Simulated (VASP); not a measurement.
# A VASP study of Fe5SiB2 (rev-vdW-DF2): structure first, properties next, part 8 of 8

What structure and properties does rev-vdW-DF2 give Fe5SiB2, and how near are they to the measured ones? The start is a computed cell from the Materials Project.

VASP 6.6.1; rev-vdW-DF2, spin-polarised from a ferromagnetic start; plane waves and PAW (Fe, Si, B).

Still holding for the runs below: The magnetic state follows from one typed start and may not be the lowest.

So far, moment of the cell, from the last line of the log (μB): step 2 (full relaxation (rev-vdW-DF2)) 15.6; step 6 (total and projected DOS (rev-vdW-DF2)) 15.8. The relaxed cell has a = 5.470, c = 10.199 Å (conventional setting).

## Step 7: Field gradients at the nuclei (rev-vdW-DF2) (continued)

Electric field gradients, by row:

| atom | Vxx (V/Å²) | Vyy (V/Å²) | Vzz (V/Å²) | asymmetry |
| --- | --- | --- | --- | --- |
| Fe1 | -20.52 | -19.93 | 40.45 | 0.015 |
| Fe2 | -20.52 | -19.93 | 40.45 | 0.015 |
| Fe3 | -20.52 | -19.92 | 40.44 | 0.015 |
| Fe4 | -20.52 | -19.92 | 40.44 | 0.015 |
| Fe5 | -20.52 | -19.93 | 40.45 | 0.015 |
| Fe6 | -20.52 | -19.93 | 40.45 | 0.015 |
| Fe7 | -20.52 | -19.92 | 40.44 | 0.015 |
| Fe8 | -20.52 | -19.92 | 40.44 | 0.015 |
| Fe9 | -12.3 | -12.3 | 24.6 | 0 |
| Fe10 | -12.3 | -12.3 | 24.6 | 0 |
| Si11 | -6.933 | -6.932 | 13.87 | 0 |
| Si12 | -6.933 | -6.932 | 13.87 | 0 |
| B13 | -1.406 | -0.898 | 2.304 | 0.22 |
| B14 | -1.406 | -0.898 | 2.304 | 0.22 |
| B15 | -1.406 | -0.898 | 2.303 | 0.22 |
| B16 | -1.406 | -0.898 | 2.303 | 0.22 |

The largest gradient, 40.45 V/Å², sits on Fe1 and like sites; the stable nuclei of Fe have no quadrupole moment in their ground state, so NMR and NQR don't see it.

## Step 8: Independent-particle dielectric function (rev-vdW-DF2)

LOPTICS sums transitions from filled to empty bands. The mesh is finer than in the run before. NBANDS is raised for it.

File INCAR:

```
SYSTEM = Fe5SiB2
PREC = Accurate
ENCUT = 420
EDIFF = 1E-06
NELM = 100
ISMEAR = 1
SIGMA = 0.2
LREAL = .FALSE.
ALGO = Normal
GGA = MK
AGGAC = 0
LUSE_VDW = .TRUE.
PARAM1 = 0.1234
PARAM2 = 0.711357
ZAB_VDW = -1.8867
LASPH = .TRUE.
NBANDS = 178
ISPIN = 2
MAGMOM = 1.559 1.559 1.559 1.559 1.559 1.559 1.559 1.559 1.886 1.886 -0.071 -0.071 -0.103 -0.103 -0.103 -0.103
LMAXMIX = 4
LORBIT = 11
LWAVE = .FALSE.
LCHARG = .FALSE.
KPAR = 8
LOPTICS = .TRUE.
NEDOS = 1500
CSHIFT = 0.1
```

File POSCAR:

```
Fe5SiB2
1.0
   -2.7352438825      2.7352438825      5.0993441308
    2.7352438825     -2.7352438825      5.0993441308
    2.7352438825      2.7352438825     -5.0993441308
Fe Si B
10 2 4
Direct
    0.5308303156      0.0308303156      0.8347453457
    0.1960849699      0.6960849699      0.1652546543
    0.0308303156      0.1960849699      0.5000000000
    0.6960849699      0.5308303156      0.5000000000
    0.4691696844      0.9691696844      0.1652546543
    0.8039150301      0.3039150301      0.8347453457
    0.9691696844      0.8039150301      0.5000000000
    0.3039150301      0.4691696844      0.5000000000
    0.5000000000      0.5000000000      0.0000000000
    0.0000000000      0.0000000000      0.0000000000
    0.2500000000      0.2500000000      0.0000000000
    0.7500000000      0.7500000000      0.0000000000
    0.8788964707      0.3788964707      0.2577929414
    0.1211035293      0.6211035293      0.7422070586
    0.3788964707      0.1211035293      0.5000000000
    0.6211035293      0.8788964707      0.5000000000
```

File KPOINTS:

```
Automatic mesh
0
Gamma
9 9 9
0 0 0
```

The projector-augmented-wave data sets are Fe, Si and B (PBE family, release 64).

Run with:

```console
mpirun -np 8 vasp_std
```

The log of the run:

```text
[... set-up lines as in an earlier step ...]
 entering main loop
       N       E                     dE             d eps       ncg     rms          rms(c)
DAV:   1     0.751235472720E+03    0.75124E+03   -0.22841E+04 53824   0.579E+02
DAV:   2    -0.109219515419E+02   -0.76216E+03   -0.65168E+03 53400   0.171E+02
DAV:   3    -0.119662413883E+03   -0.10874E+03   -0.91538E+02 57692   0.701E+01
DAV:   4    -0.124726985112E+03   -0.50646E+01   -0.49556E+01 61352   0.170E+01
DAV:   5    -0.124771441802E+03   -0.44457E-01   -0.44438E-01 60576   0.153E+00    0.521E+01
DAV:   6    -0.120562042719E+03    0.42094E+01   -0.29610E+01 71904   0.583E+01    0.486E+01
DAV:   7    -0.131940465072E+03   -0.11378E+02   -0.48863E+01 69624   0.646E+01    0.704E+01
DAV:   8    -0.102428534393E+03    0.29512E+02   -0.82709E+00 70780   0.366E+01    0.204E+01
DAV:   9    -0.101107911011E+03    0.13206E+01   -0.48785E+00 79896   0.149E+01    0.107E+01
DAV:  10    -0.100777331473E+03    0.33058E+00   -0.12689E+00 74830   0.608E+00    0.494E+00
DAV:  11    -0.100876473921E+03   -0.99142E-01   -0.25066E-01 64384   0.162E+00    0.345E+00
DAV:  12    -0.100960198964E+03   -0.83725E-01   -0.54062E-02 89694   0.136E+00    0.162E+00
DAV:  13    -0.100960688704E+03   -0.48974E-03   -0.10532E-02 67214   0.448E-01    0.818E-01
DAV:  14    -0.100960167075E+03    0.52163E-03   -0.15391E-03 79558   0.251E-01    0.311E-01
DAV:  15    -0.100960469586E+03   -0.30251E-03   -0.74908E-04 84078   0.149E-01    0.164E-01
DAV:  16    -0.100960541138E+03   -0.71552E-04   -0.48735E-04 61462   0.783E-02    0.127E-01
DAV:  17    -0.100960517043E+03    0.24095E-04   -0.16565E-05 80430   0.228E-02    0.899E-02
DAV:  18    -0.100960505281E+03    0.11762E-04   -0.12110E-05 67920   0.123E-02    0.613E-02
DAV:  19    -0.100960491539E+03    0.13742E-04   -0.63477E-06 60004   0.150E-02    0.277E-02
DAV:  20    -0.100960488791E+03    0.27473E-05   -0.34417E-06 46396   0.693E-03    0.123E-02
DAV:  21    -0.100960488555E+03    0.23617E-06   -0.14518E-06 40168   0.290E-03
   1 F= -.10096049E+03 E0= -.10096064E+03  d E =0.463882E-03  mag=    15.6238
 optical routines
 imaginary and real dielectric function
 recalculating local potential from charge density
 direction            1
 direction            2
 direction            3
```

Wall time 14 min (8 MPI ranks of Intel Xeon 6975P-C (Granite Rapids), shared host); peak memory 31 GiB; 1.9 h of CPU time.

From OUTCAR (step 8):

```text
   k-points           NKPTS =     75   k-points in BZ     NKDIM =     75   number of bands    NBANDS=    178

   NELECT =     100.0000    total number of electrons

 E-fermi :   7.8957

 spin component 1
 k-point     1 :       0.0000    0.0000    0.0000
  band No.  band energies     occupation
    ...
     55       7.0979      1.00000
     56       7.1283      1.00000
     57       7.4026      1.00135
     58       7.5088      1.00982
     59       7.8061      0.84021
     60       8.3749     -0.00182
     61       8.3749     -0.00182
     62       8.5007     -0.00008
     63       8.5007     -0.00008
     64       9.0386     -0.00000
    ...

 k-point     2 :       0.1111    0.0000   -0.0000
  band No.  band energies     occupation
    ...
     54       7.1362      1.00000
     55       7.1640      1.00000
     56       7.2469      1.00002
     57       7.4504      1.00360
     58       7.5126      1.01039
     59       7.8972      0.49360
     60       8.2444     -0.01671
     61       8.3236     -0.00497
     62       8.4742     -0.00017
     63       8.6014     -0.00000
    ...

  Total        0.0287688      0.0287688     -0.0117860      0.0000000      0.0000000      0.0000000
  in kB        0.3020410      0.3020410     -0.1237398      0.0000000      0.0000000      0.0000000
  external PRESSURE =       0.1601140 kB  Pullay stress =       0.0000000 kB

 POSITION                                       TOTAL-FORCE (eV/Angst)
 -----------------------------------------------------------------------------------
      0.91561      3.65085     -1.39255         0.000531      0.000531     -0.010391
      1.81963     -0.91561      3.70679        -0.000531     -0.000531     -0.010391
      1.81963      0.91561     -1.39255        -0.000531      0.000531     -0.010391
      0.91561      1.81963      3.70679         0.000531     -0.000531     -0.010391
      1.81963     -0.91561      6.49190        -0.000531     -0.000531      0.010391
      0.91561      3.65085      1.39255         0.000531      0.000531      0.010391
      0.91561      1.81963      6.49190         0.000531     -0.000531      0.010391
      1.81963      0.91561      1.39255        -0.000531      0.000531      0.010391
      0.00000      0.00000      5.09934        -0.000000      0.000000     -0.000000
      0.00000      0.00000      0.00000        -0.000000      0.000000     -0.000000
      0.00000      0.00000      2.54967        -0.000000      0.000000     -0.000000
      0.00000      0.00000      7.64902        -0.000000     -0.000000     -0.000000
     -0.66250      2.07275      5.09934        -0.006200     -0.006200      0.000000
      3.39774      0.66250      0.00000         0.006200      0.006200     -0.000000
      0.66250      2.07275      0.00000         0.006200     -0.006200     -0.000000
      2.07275      0.66250      5.09934        -0.006200      0.006200     -0.000000
 -----------------------------------------------------------------------------------
    total drift:                                0.000000     -0.000000      0.000000

  FREE ENERGIE OF THE ION-ELECTRON SYSTEM (eV)
  ---------------------------------------------------
  free  energy   TOTEN  =      -100.9604885553 eV

  energy  without entropy=     -100.9609524374  energy(sigma->0) =     -100.96064318

Total vdW correction in eV:     13.3461475

Total vdW correction in eV:     13.3461475

 plasma frequency squared (from intraband transitions) (eV^2)
  --------------------------------------------------------------------------------------
       8.475       0.000       0.000
       0.000       8.475       0.000
      -0.000       0.000       6.176

 magnetization (x)
# of ion       s       p       d       tot
------------------------------------------
    1        0.001  -0.013   1.573   1.561
    2        0.001  -0.013   1.573   1.561
    3        0.001  -0.013   1.573   1.561
    4        0.001  -0.013   1.573   1.561
    5        0.001  -0.013   1.573   1.561
    6        0.001  -0.013   1.573   1.561
    7        0.001  -0.013   1.573   1.561
    8        0.001  -0.013   1.573   1.561
    9       -0.003  -0.012   1.899   1.884
   10       -0.003  -0.012   1.899   1.884
   11       -0.012  -0.059   0.000  -0.071
   12       -0.012  -0.059   0.000  -0.071
   13       -0.018  -0.085   0.000  -0.103
   14       -0.018  -0.085   0.000  -0.103
   15       -0.018  -0.085   0.000  -0.103
   16       -0.018  -0.085   0.000  -0.103
--------------------------------------------------
tot         -0.096  -0.583  16.382  15.704

[... 8 parts as in an earlier step ...]

[... 13 further parts left out ...]
```

These are independent-particle spectra without excitons or local fields, and fine structure depends on the mesh and on CSHIFT. The intraband (Drude) part is not in this spectrum.

This step gave:

```
SCF cycles                                        : 21
bands                                             : 178
irreducible k-points                              : 75
free energy (TOTEN)                               : -100.9605 eV
energy at zero smearing                           : -100.9606 eV
Fermi energy                                      : 7.896 eV
pressure                                          : 0.01601 GPa
moment of the cell, from the last line of the log : 15.62 μB
```

The imaginary dielectric function has structure finer than the step of the table below, so its rows give means over 0.5 eV, whole bins alone (the curve runs from 0 to 25.0 eV). Peaks (eV: height): xx 0.21: 221; zz 0.21: 188.

The imaginary dielectric function by photon energy; means over each step:

| photon energy (eV) | xx | zz |
| --- | --- | --- |
| 0.5 | 115 | 115 |
| 1.0 | 44.2 | 43.8 |
| 1.5 | 24.6 | 26.2 |
| 2.0 | 18.2 | 21.1 |
| 2.5 | 14.5 | 15.8 |
| 3.0 | 12.0 | 11.9 |
| 3.5 | 11.7 | 10.2 |
| 4.0 | 10.3 | 9.80 |
| 4.5 | 9.19 | 9.23 |
| 5.0 | 8.51 | 8.70 |
| 5.5 | 7.87 | 7.74 |
| 6.0 | 7.04 | 6.71 |
| 6.5 | 7.08 | 7.53 |
| 7.0 | 7.08 | 7.69 |
| 7.5 | 6.61 | 7.28 |
| 8.0 | 6.14 | 7.58 |
| 8.5 | 5.61 | 5.97 |
| 9.0 | 5.30 | 5.02 |
| 9.5 | 4.94 | 4.33 |
| 10.0 | 4.39 | 3.70 |
| 10.5 | 3.80 | 3.54 |
| 11.0 | 3.83 | 3.70 |
| 11.5 | 3.76 | 3.61 |
| 12.0 | 3.53 | 3.33 |
| 12.5 | 3.28 | 3.02 |
| 13.0 | 2.88 | 2.88 |
| 13.5 | 2.56 | 2.60 |
| 14.0 | 2.25 | 2.20 |
| 14.5 | 1.94 | 1.97 |
| 15.0 | 1.83 | 1.80 |
| 15.5 | 1.75 | 1.60 |
| 16.0 | 1.65 | 1.48 |
| 16.5 | 1.57 | 1.45 |
| 17.0 | 1.44 | 1.33 |
| 17.5 | 1.28 | 1.22 |
| 18.0 | 1.17 | 1.17 |
| 18.5 | 1.05 | 1.04 |
| 19.0 | 0.957 | 0.960 |
| 19.5 | 0.898 | 0.891 |
| 20.0 | 0.822 | 0.804 |
| 20.5 | 0.753 | 0.786 |
| 21.0 | 0.693 | 0.737 |
| 21.5 | 0.633 | 0.688 |
| 22.0 | 0.618 | 0.669 |
| 22.5 | 0.598 | 0.655 |
| 23.0 | 0.568 | 0.637 |
| 23.5 | 0.546 | 0.553 |
| 24.0 | 0.520 | 0.491 |
| 24.5 | 0.490 | 0.455 |

Table of real dielectric function by photon energy:

| photon energy (eV) | xx | zz |
| --- | --- | --- |
| 0 | 362 | 313 |
| 1 | -8.04 | -3.63 |
| 2 | -0.0108 | -1.06 |
| 3 | 1.35 | -0.571 |
| 4 | 0.598 | 1.45 |
| 5 | 0.742 | 0.901 |
| 6 | 0.551 | 1.04 |
| 7 | 0.123 | 0.322 |
| 8 | -0.634 | -1.34 |
| 9 | -0.746 | -1.74 |
| 10 | -1.26 | -1.43 |
| 11 | -0.904 | -0.875 |
| 12 | -1.15 | -1.23 |
| 13 | -1.41 | -1.28 |
| 14 | -1.36 | -1.39 |
| 15 | -1.00 | -1.13 |
| 16 | -0.870 | -0.837 |
| 17 | -0.864 | -0.750 |
| 18 | -0.730 | -0.628 |
| 19 | -0.568 | -0.499 |
| 20 | -0.451 | -0.381 |
| 21 | -0.319 | -0.265 |
| 22 | -0.156 | -0.124 |
| 23 | -0.0846 | -0.118 |
| 24 | -0.0127 | -0.0405 |

## Step 9: Results

| Item | Value |
| --- | --- |
| relaxed volume | 9.538 Å³/atom |
| relaxed conventional cell a, b, c | 5.470, 5.470, 10.199 Å |
| space group after relaxing, within 0.02 Å | I4/mcm (No. 140) |
| moment of the cell (9×9×9 mesh) | 15.8 μB |
| largest site moment (9×9×9 mesh) | 1.89 μB on Fe9 |
| band gap | none, a metal |
| DOS at the Fermi level | 14.7 states/eV/cell |
| largest field gradient Vzz | 40.45 V/Å² on Fe1 |

In words: With rev-vdW-DF2, Fe5SiB2 relaxes to 9.538 Å³/atom in space group I4/mcm, comes out as a metal and keeps moments of up to 1.89 μB (9×9×9 mesh). Bands along the symmetry lines (rev-vdW-DF2), spin up: Of the bands kept, 2 cross the Fermi level on this path. Bands along the symmetry lines (rev-vdW-DF2), spin down: Of the bands kept, 7 cross the Fermi level on this path. Only the typed magnetic starts were tried, so the magnetic ground state may differ and with it the other results. No search among competing phases was made, and a listed structure need not be the one stable at ambient conditions. All values are for a static lattice at zero temperature.

Computed beside measured:

| quantity | measured | rev-vdW-DF2 |
| --- | --- | --- |
| lattice constant a (Å) | 5.5412 | 5.470 (-1.3 %) |
| lattice constant c (Å) | 10.339 | 10.199 (-1.4 %) |

Measured values from arxiv:1509.02544 (2015).

**Verdict.** The lattice constant a is off by -1.3 %. The lattice constant c is off by -1.4 %. The magnetic state of these runs (an ordered one) need not be that of the sample, so the match is not graded. Zero-point motion and thermal expansion (measured at up to 20 K) are not in the computed lattice constants.

[Lines on the potential files, build, host, timing and source positions are cut from VASP's logs without a mark.]

[Logs are printed without paths, hosts, clocks, repeated set-up lines and the standing remarks that a program may print on its own settings, such as how far it seeks lower states.]

[Hosts, paths, dates, database ids (printed as entryN), source tags and the programs' standing remarks are cut or masked in the printed files.]

[A measured line is paired with the nearest computed mode of its activity, which favours agreement.]

[In band tables of VASP the shares of atoms and orbitals are scaled to a sum of 1 inside the atoms' spheres.]
